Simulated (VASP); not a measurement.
# SrMg (Fm-3m) in VASP: single point with PBEsol

Aim: the single point of SrMg with PBEsol.

Program: VASP 6.6.1. These are calculated values, not measurements. Logs are shortened: lines on timing, memory, paths and dates and some standing lists are left out, and cuts for length are marked.

## (1) The cell of the first run

Symmetry: Fm-3m, No. 225, cubic system. The conventional cell has a = 6.999 Å, b = 6.999 Å, c = 6.999 Å, α = 90.00°, β = 90.00°, γ = 90.00°. Sr (site symmetry m-3m) has 6 Mg at 3.50 Å within 4.6 Å. Within 4.6 Å of Mg (site symmetry m-3m) lie 6 Sr at 3.50 Å.

## (2) Single point, PBEsol

Input file INCAR:

```
SYSTEM = SrMg
  PREC = Accurate
  ENCUT = 600
  EDIFF = 1E-6
  ISMEAR = 1
  SIGMA = 0.05
  LREAL = .False.
  LASPH = .True.
  NELM = 120
  ALGO = Normal
  ISIF = 2
  LWAVE = .False.
  LCHARG = .False.
  GGA = PS
  NBANDS = 13
  GGA_COMPAT = .False.
```

Input file KPOINTS:

```
regular mesh
0
Gamma
  6 6 6
  0 0 0
```

Input file POSCAR:

```
SrMg
1.0
    0.0000000000      3.4995140000      3.4995140000
    3.4995140000      0.0000000000      3.4995140000
    3.4995140000      3.4995140000      0.0000000000
Sr Mg
1 1
Direct
    0.5000000000      0.5000000000      0.5000000000
    0.0000000000      0.0000000000      0.0000000000
```

Potentials or basis: VASP PAW PBE potentials, release 64 (Sr_sv, Mg).

Run with:

```console
$ cat potpaw_PBE.64/Sr_sv/POTCAR potpaw_PBE.64/Mg/POTCAR > POTCAR
$ mpirun -np 1 vasp_std > vasp.out
```

OUTCAR:

```text
SYSTEM = SrMg
   PREC = Accurate
   ENCUT = 600
   EDIFF = 1E-6
   ISMEAR = 1
   LREAL = .False.
   LASPH = .True.
   NELM = 120
   ISIF = 2
   GGA = PS

 ion  position               nearest neighbor table
   1  0.500  0.500  0.500-   2 3.50   2 3.50   2 3.50   2 3.50   2 3.50   2 3.50
   2  0.000  0.000  0.000-   1 3.50   1 3.50   1 3.50   1 3.50   1 3.50   1 3.50

  LATTYP: Found a face centered cubic cell.
 ALAT       =     6.9990280000

  Lattice vectors:

 A1 = (   0.0000000000,   3.4995140000,   3.4995140000)
 A2 = (   3.4995140000,   0.0000000000,   3.4995140000)
 A3 = (   3.4995140000,   3.4995140000,   0.0000000000)

Analysis of symmetry for initial positions (statically):
=====================================================================
 Subroutine PRICEL returns:
 Original cell was already a primitive cell.

 Routine SETGRP: Setting up the symmetry group for a
 face centered cubic supercell.

 Subroutine GETGRP returns: Found 48 space group operations
 (whereof 48 operations were pure point group operations)
 out of a pool of 48 trial point group operations.

The static configuration has the point symmetry O_h .

Analysis of symmetry for dynamics (positions and initial velocities):
=====================================================================
 Subroutine PRICEL returns:
 Original cell was already a primitive cell.

 Routine SETGRP: Setting up the symmetry group for a
 face centered cubic supercell.

 Subroutine GETGRP returns: Found 48 space group operations
 (whereof 48 operations were pure point group operations)
 out of a pool of 48 trial point group operations.

The dynamic configuration has the point symmetry O_h .

 Subroutine INISYM returns: Found 48 space group operations
 (whereof 48 operations are pure point group operations),
 and found     1 'primitive' translations

----------------------------------------------------------------------------------------

                                     Primitive cell

  volume of cell :      85.7143

  direct lattice vectors                    reciprocal lattice vectors
     0.000000000  3.499514000  3.499514000    -0.142876982  0.142876982  0.142876982
     3.499514000  0.000000000  3.499514000     0.142876982 -0.142876982  0.142876982
     3.499514000  3.499514000  0.000000000     0.142876982  0.142876982 -0.142876982

  length of vectors
     4.949060161  4.949060161  4.949060161     0.247470193  0.247470193  0.247470193

  position of ions in fractional coordinates (direct lattice)
     0.500000000  0.500000000  0.500000000
     0.000000000  0.000000000  0.000000000

  ion indices of the primitive-cell ions
   primitive index   ion index
                 1           1
                 2           2

----------------------------------------------------------------------------------------

 KPOINTS: regular mesh

Automatic generation of k-mesh.
 Grid dimensions read from file:
 generate k-points for:    6    6    6

 Generating k-lattice:

  Cartesian coordinates                     Fractional coordinates (reciprocal lattice)
    -0.023812830  0.023812830  0.023812830     0.166666667  0.000000000  0.000000000
     0.023812830 -0.023812830  0.023812830     0.000000000  0.166666667  0.000000000
     0.023812830  0.023812830 -0.023812830     0.000000000  0.000000000  0.166666667

  Length of vectors
     0.041245032  0.041245032  0.041245032

  Shift w.r.t. Gamma in fractional coordinates (k-lattice)
     0.000000000  0.000000000  0.000000000

 Subroutine IBZKPT returns following result:
 ===========================================

 Found     16 irreducible k-points:

 Following reciprocal coordinates:
            Coordinates               Weight
  0.000000  0.000000  0.000000      1.000000
  0.166667  0.000000  0.000000      8.000000
  0.333333  0.000000  0.000000      8.000000
  0.500000  0.000000  0.000000      4.000000
  0.166667  0.166667  0.000000      6.000000
  0.333333  0.166667  0.000000     24.000000
[... 8 lines left out ...]
 -0.333333  0.333333  0.166667     24.000000
 -0.333333  0.500000  0.166667     12.000000
   k-points           NKPTS =     16   k-points in BZ     NKDIM =     16   number of bands    NBANDS=     13
   number of dos      NEDOS =    301   number of ions     NIONS =      2
   total plane-waves  NPLWV =  64000
   dimension x,y,z NGX =    40 NGY =   40 NGZ =   40
   dimension x,y,z NGXF=    80 NGYF=   80 NGZF=   80
   ions per type =               1   1
   NGX,Y,Z   is equivalent  to a cutoff of  13.44, 13.44, 13.44 a.u.
   NGXF,Y,Z  is equivalent  to a cutoff of  26.87, 26.87, 26.87 a.u.
 SYSTEM =  SrMg
   PREC   = accura    normal or accurate (medium, high low for compatibility)
   ISTART =      0    job   : 0-new  1-cont  2-samecut
   ICHARG =      2    charge: 1-file 2-atom 10-const
   ISPIN  =      1    spin polarized calculation?
   LNONCOLLINEAR =      F non collinear calculations
   LSORBIT =      F    spin-orbit coupling
   LASPH  =      T    aspherical Exc in radial PAW
   ENCUT  =  600.0 eV  44.10 Ry    6.64 a.u.   9.88  9.88  9.88*2*pi/ulx,y,z
   NELM   =    120;   NELMIN=  2; NELMDL= -5     # of ELM steps
   EDIFF  = 0.1E-05   stopping-criterion for ELM
   LREAL  =      F    real-space projection
   EDIFFG = 0.1E-04   stopping-criterion for IOM
   NSW    =      0    number of steps for IOM
   IBRION =     -1    ionic relax: 0-MD 1-quasi-New 2-CG
   NFREE  =      0    steps in history (QN), initial steepest desc. (CG)
   ISIF   =      2    stress and relaxation
   ISYM   =      2    0-nonsym 1-usesym 2-fastsym
   POTIM  = 0.5000    time-step for ionic-motion
   TEBEG  =    0.0;   TEEND  =   0.0 temperature during run
   PSTRESS=    0.0 pullay stress
   NELECT =      12.0000    total number of electrons
   NUPDOWN=      -1.0000    fix difference up-down
   EMIN   =  10.00;   EMAX   =-10.00  energy-range for DOS
   EFERMI =   0.00;   METHOD = LEGACY
   ISMEAR =     1;   SIGMA  =   0.05  broadening in eV -4-tet -1-fermi 0-gaus
   EFERMI_NEDOS =   21; number of points for ismear=-14 and -15
   IALGO  =     38    algorithm
   IMIX   =      4    mixing-type and parameters
     AMIX     =   0.40;   BMIX     =  1.00
     AMIX_MAG =   1.60;   BMIX_MAG =  1.00
  volume/ion in A,a.u.               =      42.86       289.21
  Fermi-wavevector in a.u.,A,eV,Ry     =   0.850062  1.606385  9.831654  0.722606
  Thomas-Fermi vector in A             =   1.965981
   LORBIT       =      0    0 simple, 1 ext, 2 COOP (PROOUT), +10 PAW based schemes
   GGA     = PS    functional components
   LHFCALC =     F    Hartree Fock is set to
   AEXX    =    0.0000 exact exchange contribution
   IVDW    =     0    specifies the selected vdW correction
   LEPSILON=     F    determine dielectric tensor
   LRPA    =     F    only Hartree local field effects (RPA)
 non-spin polarized calculation
 Methfessel and Paxton  Order N= 1 SIGMA  =   0.05
  energy-cutoff  :      600.00
  volume of cell :       85.71
 maximum number of plane-waves:      2884
   NGX = 19   NGY = 19   NGZ = 19

 number of electron      12.0000000 magnetization

 Free energy of the ion-electron system (eV)
  ---------------------------------------------------
  ext. energy  EPLUGINS =         0.00000000
  ---------------------------------------------------
  free energy    TOTEN  =        -3.06209230 eV

  energy without entropy =       -3.06269953  energy(sigma->0) =       -3.06229471

 E-fermi :   1.2621     XC(G=0):  -7.4915

 val. band max:        1.1746754348   @ k =  -0.3333   0.5000   0.1667
 cond. band min:       1.2853362946   @ k =   0.3333   0.1667   0.0000
 fundamental gap:      0.1106608597
 Fermi energy:         1.2621397517

 k-point     1 :       0.0000    0.0000    0.0000
  band No.  band energies     occupation
      1     -35.0908      2.00000
      2     -17.0793      2.00000
      3     -17.0793      2.00000
      4     -17.0793      2.00000
      5      -3.2400      2.00000
      6       3.1212      0.00000
      7       3.1212      0.00000
      8       3.1212      0.00000
      9       3.7997      0.00000
     10       3.7997      0.00000
     11       4.9501      0.00000
     12       4.9501      0.00000
     13       4.9501      0.00000

 k-point     2 :       0.1667    0.0000    0.0000
  band No.  band energies     occupation
      1     -35.0904      2.00000
      2     -17.0911      2.00000
      3     -17.0810      2.00000
      4     -17.0810      2.00000
      5      -2.9488      2.00000
      6       2.2800      0.00000
      7       2.9386      0.00000
      8       2.9386      0.00000
      9       3.6056      0.00000
     10       3.6056      0.00000
     11       4.6184      0.00000
     12       5.8888      0.00000
     13       5.8888      0.00000

 k-point     3 :       0.3333    0.0000    0.0000
  band No.  band energies     occupation
      1     -35.0895      2.00000
      2     -17.1144      2.00000
      3     -17.0842      2.00000
      4     -17.0842      2.00000
      5      -2.1206      2.00000
      6       0.7243      2.00000
      7       2.3707      0.00000
      8       2.3707      0.00000
      9       4.2760      0.00000
     10       4.2760      0.00000
     11       4.4989      0.00000
     12       6.3840      0.00000
     13       6.8339      0.00000

 k-point     4 :       0.5000    0.0000    0.0000
  band No.  band energies     occupation
      1     -35.0891      2.00000
      2     -17.1259      2.00000
      3     -17.0858      2.00000
      4     -17.0858      2.00000
      5      -1.0696      2.00000
      6      -0.5966      2.00000
      7       2.1536     -0.00000
      8       2.1536     -0.00000
      9       4.9370      0.00000
     10       5.0067      0.00000
     11       5.0067      0.00000
     12       5.2078      0.00000
     13       6.2392      0.00000

 k-point     5 :       0.1667    0.1667    0.0000
  band No.  band energies     occupation
      1     -35.0902      2.00000
      2     -17.0905      2.00000
      3     -17.0836      2.00000
      4     -17.0836      2.00000
      5      -2.8588      2.00000
      6       2.4366      0.00000
      7       2.6275      0.00000
      8       2.9526      0.00000
      9       2.9526      0.00000
     10       3.9662      0.00000
     11       5.5028      0.00000
     12       5.5028      0.00000
     13       5.5613      0.00000
[... 129 lines left out ...]
 k-point    14 :       0.5000    0.3333    0.1667
  band No.  band energies     occupation
      1     -35.0890      2.00000
      2     -17.1136      2.00000
      3     -17.0980      2.00000
      4     -17.0899      2.00000
      5      -1.5447      2.00000
      6       0.8024      2.00000
      7       1.3583     -0.02032
      8       2.2441     -0.00000
      9       3.8227      0.00000
     10       4.4359      0.00000
     11       5.0577      0.00000
     12       5.7282      0.00000
     13       6.5197      0.00000

 k-point    15 :      -0.3333    0.3333    0.1667
  band No.  band energies     occupation
      1     -35.0887      2.00000
      2     -17.1151      2.00000
      3     -17.1033      2.00000
      4     -17.0926      2.00000
      5      -0.8990      2.00000
      6       0.2108      2.00000
      7       1.1643      2.01839
      8       1.9909     -0.00000
      9       3.8864      0.00000
     10       4.6279      0.00000
     11       5.0111      0.00000
     12       5.7693      0.00000
     13       6.0862      0.00000

 k-point    16 :      -0.3333    0.5000    0.1667
  band No.  band energies     occupation
      1     -35.0885      2.00000
      2     -17.1154      2.00000
      3     -17.1028      2.00000
      4     -17.0971      2.00000
      5      -0.9318      2.00000
      6       0.7037      2.00000
      7       1.1747      2.03291
      8       1.6299     -0.00000
      9       3.9062      0.00000
     10       4.2472      0.00000
     11       5.1117      0.00000
     12       5.4587      0.00000
     13       5.6850      0.00000

------------------------ aborting loop because EDIFF is reached ----------------------------------------

  FORCE on cell =-STRESS in cart. coord.  units (eV):
  Direction    XX          YY          ZZ          XY          YZ          ZX
  --------------------------------------------------------------------------------------
  -------------------------------------------------------------------------------------
  Total       -0.3053443     -0.3053443     -0.3053443     -0.0000000      0.0000000      0.0000000
  in kB       -5.7075162     -5.7075162     -5.7075162     -0.0000000      0.0000000      0.0000000
  external PRESSURE =      -5.7075162 kB  Pullay stress =       0.0000000 kB

 VOLUME and BASIS-vectors are now :
 -----------------------------------------------------------------------------
  energy-cutoff  :      600.00
  volume of cell :       85.71
      direct lattice vectors                 reciprocal lattice vectors
     0.000000000  3.499514000  3.499514000    -0.142876982  0.142876982  0.142876982
     3.499514000  0.000000000  3.499514000     0.142876982 -0.142876982  0.142876982
     3.499514000  3.499514000  0.000000000     0.142876982  0.142876982 -0.142876982

 POSITION                                       TOTAL-FORCE (eV/Angst)
 -----------------------------------------------------------------------------------
      3.49951      3.49951      3.49951        -0.000000      0.000000     -0.000000
      0.00000      0.00000      0.00000         0.000000     -0.000000      0.000000
 -----------------------------------------------------------------------------------
    total drift:                               -0.000000     -0.000000      0.000000

  FREE ENERGIE OF THE ION-ELECTRON SYSTEM (eV)
  ---------------------------------------------------
  free  energy   TOTEN  =        -3.0620923038 eV

  energy  without entropy=       -3.0626995250  energy(sigma->0) =       -3.06229471
```

Wall time 33 s (1 thread of AMD EPYC 7R43 (Zen 3), shared host); peak memory 0.2 GiB.

Results:

| Item | Value |
| --- | --- |
| Free energy | -3.0621 eV |
| Pressure | -0.6 GPa |
| Band gap on the k mesh | zero (bands 6 and 7 overlap by 2.26 eV) |

Levels at points of the mesh, in eV from the Fermi level:
| k point | band 2 | band 3 | band 4 | band 5 | band 6 | band 7 | band 8 | band 9 | band 10 | band 11 |
| --- | --- | --- | --- | --- | --- | --- | --- | --- | --- | --- |
| (0.00, 0.00, 0.00) | -18.34 | -18.34 | -18.34 | -4.50 | 1.86 | 1.86 | 1.86 | 2.54 | 2.54 | 3.69 |
| (0.50, 0.00, 0.00) | -18.39 | -18.35 | -18.35 | -2.33 | -1.86 | 0.89 | 0.89 | 3.67 | 3.74 | 3.74 |
| (0.50, 0.50, 0.00) | -18.38 | -18.36 | -18.36 | -2.45 | -0.71 | 0.43 | 1.71 | 1.71 | 2.52 | 3.31 |

Caveat: the PAW data sets were made with another functional, which shifts forces and pressure a little.

The gap in the log of VASP goes by the Fermi energy; the results here count the filled bands.